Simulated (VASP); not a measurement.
# SrC2 (P1) in VASP: notebook, part 2 of 2

VASP 6.6.1.

## 3. Single point, PBEsol (dynamics (nvt nose hoover) at 800 K, volume x 1.02, from the last frame before)

INCAR reads:

```
PREC = Accurate
ENCUT = 520
EDIFF = 1E-7
ISMEAR = -1
SIGMA = 0.0689
LREAL = Auto
LASPH = True
NELM = 100
ALGO = Normal
ISIF = 2
LWAVE = False
LCHARG = True
GGA = PS
LELF = True
LVHAR = True
NBANDS = 69
```

KPOINTS reads:

```
Automatic mesh
0
Gamma
  2 2 2
  0.5 0.5 0.5
```

POSCAR reads:

```
SrC2
1.0
   -2.0707739070     -6.2123217209      3.4054046264
   -2.0707739070      6.2123217209      3.4054046264
   -4.1415478139      0.0000000000     -6.8108092529
Sr C
6 12
Direct
    0.8350287525      0.1674902401      0.4931206690
    0.4920881443      0.5063797415      0.4968132320
    0.6711954757      0.3198566208      0.0082150876
   -0.0204325184     -0.0306180823     -0.0119097377
    0.1719765051      0.8501958874      0.4987104276
    0.3513883720      0.6790723027      0.0087063881
    0.0681331318      0.4152931948      0.3467134611
    0.6740801990      0.7085848512      0.2629662486
    0.8506025810      0.5231992218      0.7925694018
    0.1695745757      0.1667028635      0.7670444955
    0.3899732162      0.0353125758      0.2971428399
    0.5922055492      0.9129466649      0.8427238380
    0.1325708939      0.4746425212      0.2211874268
    0.8349020289      0.8050486169      0.2198726261
    0.9273786424      0.6122439652      0.6888839163
    0.2832598740      0.2997091187      0.7034044160
    0.4359460198      0.1276664287      0.1833812097
    0.6322934329      0.9742615562      0.7203876383
```

Potentials or basis: VASP PAW PBE potentials, release 64 (Sr_sv, C).

Started as:

```sh
> cat potpaw_PBE.64/Sr_sv/POTCAR potpaw_PBE.64/C/POTCAR > POTCAR
> mpirun -np 1 vasp_std > vasp.out
```

OUTCAR:

```text
PREC = Accurate
   ENCUT = 520
   EDIFF = 1E-7
   ISMEAR = -1
   LREAL = Auto
   LASPH = True
   NELM = 100
   ISIF = 2
   GGA = PS

 ion  position               nearest neighbor table
   1  0.835  0.167  0.493-   7 2.67  11 2.86  10 2.86  18 2.90  16 2.91   8 2.95  15 2.96  14 3.00
                             9 3.02  17 3.19   6 4.02   5 4.06   2 4.24   6 4.26   3 4.32   2 4.42
   2  0.492  0.506  0.497-   7 2.77  16 2.82  15 2.85  13 2.87   8 2.91   9 3.01  18 3.04  17 3.05
                            11 3.11  12 3.19   4 4.01   5 4.13   1 4.24   4 4.28   6 4.40   5 4.42
   3  0.671  0.320  0.008-  17 2.67  12 2.70   9 2.78  18 2.83  13 2.95   8 3.06  14 3.08   7 3.13
                            16 3.18  10 3.25   4 4.10   5 4.12   5 4.17   6 4.22   1 4.32   6 4.32
   4  0.980  0.969  0.988-  12 2.61  14 2.65  10 2.83   9 2.88  17 2.89  15 2.89  18 2.92  11 3.15
                            13 3.26   7 3.47   2 4.01   3 4.10   6 4.12   2 4.28   6 4.29   5 4.39
   5  0.172  0.850  0.499-  14 2.73  11 2.75  10 2.76   7 2.81  13 2.94  15 2.95  16 2.95  18 3.02
                             8 3.24  12 3.36   1 4.06   3 4.12   2 4.13   3 4.17   4 4.39   2 4.42
   6  0.351  0.679  0.009-   8 2.60  12 2.76  11 2.89  13 2.89  17 2.97  16 2.97  14 3.15   9 3.20
                            15 3.27  10 3.27   1 4.02   4 4.12   3 4.22   1 4.26   4 4.29   3 4.32
   7  0.068  0.415  0.347-  13 1.30   1 2.67   2 2.77   5 2.81   3 3.13   4 3.47
   8  0.674  0.709  0.263-  14 1.29   6 2.60   2 2.91   1 2.95   3 3.06   5 3.24
   9  0.851  0.523  0.793-  15 1.28   3 2.78   4 2.88   2 3.01   1 3.02   6 3.20
  10  0.170  0.167  0.767-  16 1.30   5 2.76   4 2.83   1 2.86   3 3.25   6 3.27
  11  0.390  0.035  0.297-  17 1.29   5 2.75   1 2.86   6 2.89   2 3.11   4 3.15
  12  0.592  0.913  0.843-  18 1.22   4 2.61   3 2.70   6 2.76   2 3.19   5 3.36
  13  0.133  0.475  0.221-   7 1.30   2 2.87   6 2.89   5 2.94   3 2.95   4 3.26
  14  0.835  0.805  0.220-   8 1.29   4 2.65   5 2.73   1 3.00   3 3.08   6 3.15
  15  0.927  0.612  0.689-   9 1.28   2 2.85   4 2.89   5 2.95   1 2.96   6 3.27
  16  0.283  0.300  0.703-  10 1.30   2 2.82   1 2.91   5 2.95   6 2.97   3 3.18
  17  0.436  0.128  0.183-  11 1.29   3 2.67   4 2.89   6 2.97   2 3.05   1 3.19
  18  0.632  0.974  0.720-  12 1.22   3 2.83   1 2.90   4 2.92   5 3.02   2 3.04

  LATTYP: Found a base centered monoclinic cell.
 ALAT       =     7.9711693605
 B/A-ratio  =     1.5586977117
[... 177 lines left out ...]
 non-spin polarized calculation
  energy-cutoff  :      520.00
  volume of cell :      350.47
 maximum number of plane-waves:      9435
 NGX is ok and might be reduce to    54
   NGX = 27   NGY = 27   NGZ = 29

 number of electron     108.0000002 magnetization

 Free energy of the ion-electron system (eV)
  ---------------------------------------------------
  ext. energy  EPLUGINS =         0.00000000
  ---------------------------------------------------
  free energy    TOTEN  =      -123.93414694 eV

  energy without entropy =     -123.93414629  energy(sigma->0) =     -123.93414662

 E-fermi :   1.5660     XC(G=0):  -9.0492

 val. band max:        0.5096340956   @ k =  -0.2500   0.2500  -0.2500
 cond. band min:       2.5578187095   @ k =  -0.2500  -0.2500   0.2500
 fundamental gap:      2.0481846139
 Fermi energy:         1.5660138206

 k-point     1 :       0.2500    0.2500    0.2500
  band No.  band energies     occupation
      1     -32.8390      2.00000
      2     -32.7989      2.00000
      3     -32.6493      2.00000
      4     -32.6133      2.00000
      5     -32.5840      2.00000
      6     -32.5685      2.00000
[... 265 lines left out ...]
     65       5.8362      0.00000
     66       6.0845      0.00000
 [bands above 66 left out]

------------------------ aborting loop because EDIFF is reached ----------------------------------------

  FORCE on cell =-STRESS in cart. coord.  units (eV):
  Direction    XX          YY          ZZ          XY          YZ          ZX
  --------------------------------------------------------------------------------------
  -------------------------------------------------------------------------------------
  Total       -2.6754418     -1.7690871    -12.3262145      0.9940055      0.7099197      1.6080823
  in kB      -12.2309659     -8.0875032    -56.3501366      4.5441644      3.2454469      7.3514587
  external PRESSURE =     -25.5562019 kB  Pullay stress =       0.0000000 kB

 VOLUME and BASIS-vectors are now :
 -----------------------------------------------------------------------------
  energy-cutoff  :      520.00
  volume of cell :      350.47
      direct lattice vectors                 reciprocal lattice vectors
    -2.070773907 -6.212321721  3.405404626    -0.120727811 -0.080485207  0.073412715
    -2.070773907  6.212321721  3.405404626    -0.120727811  0.080485207  0.073412715
    -4.141547814  0.000000000 -6.810809253    -0.120727811  0.000000000 -0.073412715

 POSITION                                       TOTAL-FORCE (eV/Angst)
 -----------------------------------------------------------------------------------
     -4.11827     -4.14696      0.05543        -0.213415      0.222839     -0.567662
     -4.12518      0.08878      0.01649        -0.046905     -0.190945      0.060537
     -2.08627     -2.18263      3.31898        -0.263523      0.514016      0.503856
     -8.12806     -0.06328     -0.09273        -0.558604     -0.369019      0.662721
     -4.18212      4.21332      0.08429        -0.075278     -0.252919     -0.232848
     -2.16991      2.03568      3.44984         0.677553      0.261280     -0.368394
[... 10 lines left out ...]
     -1.92660     -1.91513      0.67035        -0.450220     -0.514335     -2.080811
     -6.31033      2.12442      0.56455         1.218384      0.288786      3.348040
 -----------------------------------------------------------------------------------
    total drift:                               -0.018225     -0.006489      0.001997

  FREE ENERGIE OF THE ION-ELECTRON SYSTEM (eV)
  ---------------------------------------------------
  free  energy   TOTEN  =      -123.9341469449 eV

  energy  without entropy=     -123.9341462938  energy(sigma->0) =     -123.93414662
```

OSZICAR:

```text
N       E                     dE             d eps       ncg     rms          rms(c)
DAV:   1     0.625092822592E+03    0.62509E+03   -0.51713E+04   552   0.142E+03
DAV:   2    -0.761195210512E+02   -0.70121E+03   -0.67541E+03   692   0.314E+02
DAV:   3    -0.137001289368E+03   -0.60882E+02   -0.60371E+02   720   0.796E+01
DAV:   4    -0.139945331940E+03   -0.29440E+01   -0.29389E+01   832   0.180E+01
DAV:   5    -0.140119335859E+03   -0.17400E+00   -0.17398E+00   808   0.312E+00    0.361E+01
DAV:   6    -0.124811407196E+03    0.15308E+02   -0.37349E+01   624   0.175E+01    0.305E+01
DAV:   7    -0.123900246743E+03    0.91116E+00   -0.14971E+01   744   0.103E+01    0.167E+01
DAV:   8    -0.124069585534E+03   -0.16934E+00   -0.37932E+00   656   0.497E+00    0.213E+00
DAV:   9    -0.123921467854E+03    0.14812E+00   -0.82447E-01   632   0.230E+00    0.580E-01
DAV:  10    -0.123932677073E+03   -0.11209E-01   -0.88897E-02   792   0.718E-01    0.365E-01
DAV:  11    -0.123933861576E+03   -0.11845E-02   -0.33000E-03   720   0.193E-01    0.201E-01
DAV:  12    -0.123934116502E+03   -0.25493E-03   -0.52399E-04   712   0.830E-02    0.729E-02
DAV:  13    -0.123934134859E+03   -0.18357E-04   -0.12550E-04   792   0.376E-02    0.236E-02
DAV:  14    -0.123934145926E+03   -0.11066E-04   -0.35214E-05   864   0.192E-02    0.831E-03
DAV:  15    -0.123934147392E+03   -0.14667E-05   -0.57750E-06   824   0.790E-03    0.478E-03
DAV:  16    -0.123934147323E+03    0.69143E-07   -0.13268E-06   632   0.386E-03    0.199E-03
DAV:  17    -0.123934146977E+03    0.34614E-06   -0.59086E-07   544   0.239E-03    0.955E-04
DAV:  18    -0.123934146945E+03    0.32161E-07   -0.42893E-08   336   0.855E-04
   1 F= -.12393415E+03 E0= -.12393415E+03  d E =-.651126E-06
```

stdout:

```text
POSCAR found type information on POSCAR SrC
 POSCAR found :  2 types and      18 ions
 scaLAPACK will be used
 -----------------------------------------------------------------------------
|                                                                             |
|                                                                             |
|     You enforced a specific xc type in the INCAR file but a different       |
|     I HOPE YOU KNOW WHAT YOU ARE DOING!                                     |
|                                                                             |
 -----------------------------------------------------------------------------

 LDA part: xc-table for (Slater+PW92), standard interpolation
 POSCAR, INCAR and KPOINTS ok, starting setup
 FFT: planning ... GRIDC
 FFT: planning ... GRID_SOFT
 FFT: planning ... GRID
 WAVECAR not read
 entering main loop
```

Run time: 3 min. Hardware: 1 thread of Intel Xeon 6975P-C (Granite Rapids), shared host; peak memory 0.43 GiB.

What came out:

| Quantity | Value |
| --- | --- |
| Free energy | -123.9341 eV |
| Pressure | -2.6 GPa |
| Largest force | 3.575 eV/Å |
| Band gap on the k mesh | 2.05 eV, indirect (least direct gap 2.14 eV) |

Forces in eV/Å, atoms in the order of the input:
```
Sr  -0.213  0.223 -0.568
Sr  -0.047 -0.191  0.061
Sr  -0.264  0.514  0.504
Sr  -0.559 -0.369  0.663
Sr  -0.075 -0.253 -0.233
Sr   0.678  0.261 -0.368
C    1.098 -0.089  2.786
C   -0.795 -0.900  1.262
C   -0.056 -0.002  0.814
C   -0.855  0.304  2.444
C    0.268  0.617  1.923
C   -0.264 -0.204 -3.408
C   -0.275  0.079 -2.404
C    0.531  0.660 -1.784
C   -0.182 -0.122 -0.601
C    0.241 -0.303 -2.356
C   -0.450 -0.514 -2.081
C    1.218  0.289  3.348
```

Levels at points of the mesh, in eV from the valence-band top:
```tsv
k point	band 51	band 52	band 53	band 54	band 55	band 56	band 57	band 58
(0.25, 0.25, 0.25)	-0.53	-0.39	-0.32	-0.04	2.56	2.78	3.46	3.68
```

Caveat: the PAW data sets were made with another functional, which shifts forces and pressure a little.

## 4. Single point, PBEsol (dynamics (nvt nose hoover) at 800 K, volume x 1.02, from the last frame before)

INCAR reads:

```
  ALGO = Normal
  EDIFF = 1E-6
  ENCUT = 520
  GGA = PS
  ISIF = 2
  ISMEAR = -1
  LASPH = True
  LCHARG = False
  LREAL = Auto
  LWAVE = False
  NBANDS = 69
  NELM = 100
  PREC = Accurate
  SIGMA = 0.0689
```

KPOINTS is that of step 3.

POSCAR reads:

```
SrC2
1.0
   -2.0707739070     -6.2123217209      3.4054046264
   -2.0707739070      6.2123217209      3.4054046264
   -4.1415478139      0.0000000000     -6.8108092529
Sr C
6 12
Direct
    0.8304956615      0.1668906222      0.4953881014
    0.4913733282      0.5089720626      0.4948466029
    0.6761259401      0.3255919372      0.0127263429
   -0.0142820867     -0.0368725136     -0.0157698019
    0.1760505004      0.8544179754      0.5002718456
    0.3470490345      0.6764999373      0.0097172599
    0.0414750462      0.3619434780      0.2729248815
    0.6826079668      0.6887015018      0.2750807634
    0.8663409076      0.5370844570      0.8085108575
    0.2026180976      0.2319634870      0.8201172476
    0.3895728101      0.0477751545      0.2889306849
    0.5556166828      0.8780468611      0.8243915307
    0.1017433091      0.4426264918      0.1671481899
    0.8111107402      0.7906425472      0.2161163234
    0.9345819185      0.6423184006      0.7154696984
    0.3170813443      0.3319081682      0.7489833732
    0.4328540709      0.1337470569      0.1816835644
    0.6147009440      0.9460696484      0.7012124725
```

Potentials or basis: VASP PAW PBE potentials, release 64 (Sr_sv, C).

Started as:

```sh
> cat potpaw_PBE.64/Sr_sv/POTCAR potpaw_PBE.64/C/POTCAR > POTCAR
> mpirun -np 1 vasp_std > vasp.out
```

OUTCAR:

```text
EDIFF = 1E-6
   ENCUT = 520
   GGA = PS
   ISIF = 2
   ISMEAR = -1
   LASPH = True
   LREAL = Auto
   NELM = 100
   PREC = Accurate

 ion  position               nearest neighbor table
   1  0.830  0.167  0.495-  11 2.88  18 2.89   7 2.90  14 3.02  10 3.04   9 3.07   8 3.08  16 3.16
                            15 3.16  17 3.22   6 4.03   5 4.09   2 4.23   6 4.26   3 4.32   5 4.42
   2  0.491  0.509  0.495-   8 2.76  18 2.85  15 2.89   7 2.91  16 2.95  17 3.02  12 3.05  11 3.05
                             9 3.13  13 3.13   4 4.00   5 4.11   1 4.23   4 4.30   6 4.36   5 4.42
   3  0.676  0.326  0.013-  17 2.66  13 2.72   9 2.76   7 2.83  12 2.89   8 2.94  16 2.97  14 3.00
[... 509 lines left out ...]
  external PRESSURE =       7.9353105 kB  Pullay stress =       0.0000000 kB

 VOLUME and BASIS-vectors are now :
 -----------------------------------------------------------------------------
  energy-cutoff  :      520.00
  volume of cell :      350.47
      direct lattice vectors                 reciprocal lattice vectors
    -2.070773907 -6.212321721  3.405404626    -0.120727811 -0.080485207  0.073412715
    -2.070773907  6.212321721  3.405404626    -0.120727811  0.080485207  0.073412715
    -4.141547814  0.000000000 -6.810809253    -0.120727811  0.000000000 -0.073412715

 POSITION                                       TOTAL-FORCE (eV/Angst)
 -----------------------------------------------------------------------------------
     -4.11703     -4.12253      0.02251        -0.289775     -0.010880     -0.195083
     -4.12092      0.10933      0.03628         0.172884     -0.164897     -0.201532
     -2.12704     -2.17763      3.32458         0.295485      0.455869      0.429898
     -8.11185     -0.14034     -0.06680        -0.931068      0.827881      0.268787
     -4.20577      4.21424      0.10191        -0.009829     -0.023909     -0.126005
     -2.15978      2.04665      3.41942         0.235580      0.179285     -0.437857
[... 10 lines left out ...]
     -1.92575     -1.85815      0.69209         0.376341      0.563789      3.893192
     -6.13611      2.05857      0.53923        -0.206272      0.008710     -2.003040
 -----------------------------------------------------------------------------------
    total drift:                               -0.005010      0.001221      0.005818

  FREE ENERGIE OF THE ION-ELECTRON SYSTEM (eV)
  ---------------------------------------------------
  free  energy   TOTEN  =      -123.5957705278 eV

  energy  without entropy=     -123.5957698844  energy(sigma->0) =     -123.59577021
```

OSZICAR:

```text
N       E                     dE             d eps       ncg     rms          rms(c)
DAV:   1     0.633288102183E+03    0.63329E+03   -0.51744E+04   552   0.142E+03
DAV:   2    -0.789175423933E+02   -0.71221E+03   -0.68782E+03   716   0.315E+02
DAV:   3    -0.139943936865E+03   -0.61026E+02   -0.60650E+02   720   0.802E+01
DAV:   4    -0.142778685655E+03   -0.28347E+01   -0.28315E+01   816   0.178E+01
DAV:   5    -0.142950986097E+03   -0.17230E+00   -0.17227E+00   824   0.322E+00    0.358E+01
DAV:   6    -0.124691999693E+03    0.18259E+02   -0.44807E+01   624   0.186E+01    0.306E+01
DAV:   7    -0.123534322100E+03    0.11577E+01   -0.14898E+01   744   0.106E+01    0.177E+01
DAV:   8    -0.123745301634E+03   -0.21098E+00   -0.35666E+00   656   0.496E+00    0.213E+00
DAV:   9    -0.123581439291E+03    0.16386E+00   -0.97148E-01   648   0.256E+00    0.698E-01
DAV:  10    -0.123594378219E+03   -0.12939E-01   -0.11079E-01   840   0.789E-01    0.439E-01
DAV:  11    -0.123595514299E+03   -0.11361E-02   -0.40080E-03   776   0.225E-01    0.186E-01
DAV:  12    -0.123595726027E+03   -0.21173E-03   -0.56437E-04   712   0.825E-02    0.692E-02
DAV:  13    -0.123595748397E+03   -0.22370E-04   -0.12306E-04   856   0.357E-02    0.255E-02
DAV:  14    -0.123595768601E+03   -0.20204E-04   -0.41528E-05   744   0.213E-02    0.853E-03
DAV:  15    -0.123595771008E+03   -0.24073E-05   -0.76756E-06   696   0.754E-03    0.561E-03
DAV:  16    -0.123595770528E+03    0.48042E-06   -0.14882E-06   456   0.406E-03
   1 F= -.12359577E+03 E0= -.12359577E+03  d E =-.643378E-06
```

It took 3.2 min on 1 thread of Intel Xeon 6975P-C (Granite Rapids), shared host; peak memory 0.43 GiB.

What came out:

| Property | Result |
| --- | --- |
| Free energy | -123.5958 eV |
| Pressure | 0.8 GPa |
| Largest force | 4.703 eV/Å |
| Band gap on the k mesh | 2.07 eV, indirect (least direct gap 2.13 eV) |

Forces in eV/Å, atoms in the order of the input:
```
Sr  -0.290 -0.011 -0.195
Sr   0.173 -0.165 -0.202
Sr   0.295  0.456  0.430
Sr  -0.931  0.828  0.269
Sr  -0.010 -0.024 -0.126
Sr   0.236  0.179 -0.438
C   -0.776 -0.359 -4.604
C    0.289  0.573 -3.640
C    0.421 -0.474 -1.182
C    1.049 -0.068 -3.100
C   -0.832 -0.875 -4.545
C    0.607  0.320  2.586
C   -0.249  0.388  3.903
C   -0.955 -0.494  3.512
C    0.552 -0.432  1.886
C    0.252 -0.415  3.556
C    0.376  0.564  3.893
C   -0.206  0.009 -2.003
```

Caveat: the PAW data sets were made with another functional, which shifts forces and pressure a little. A k mesh can miss the band edges.
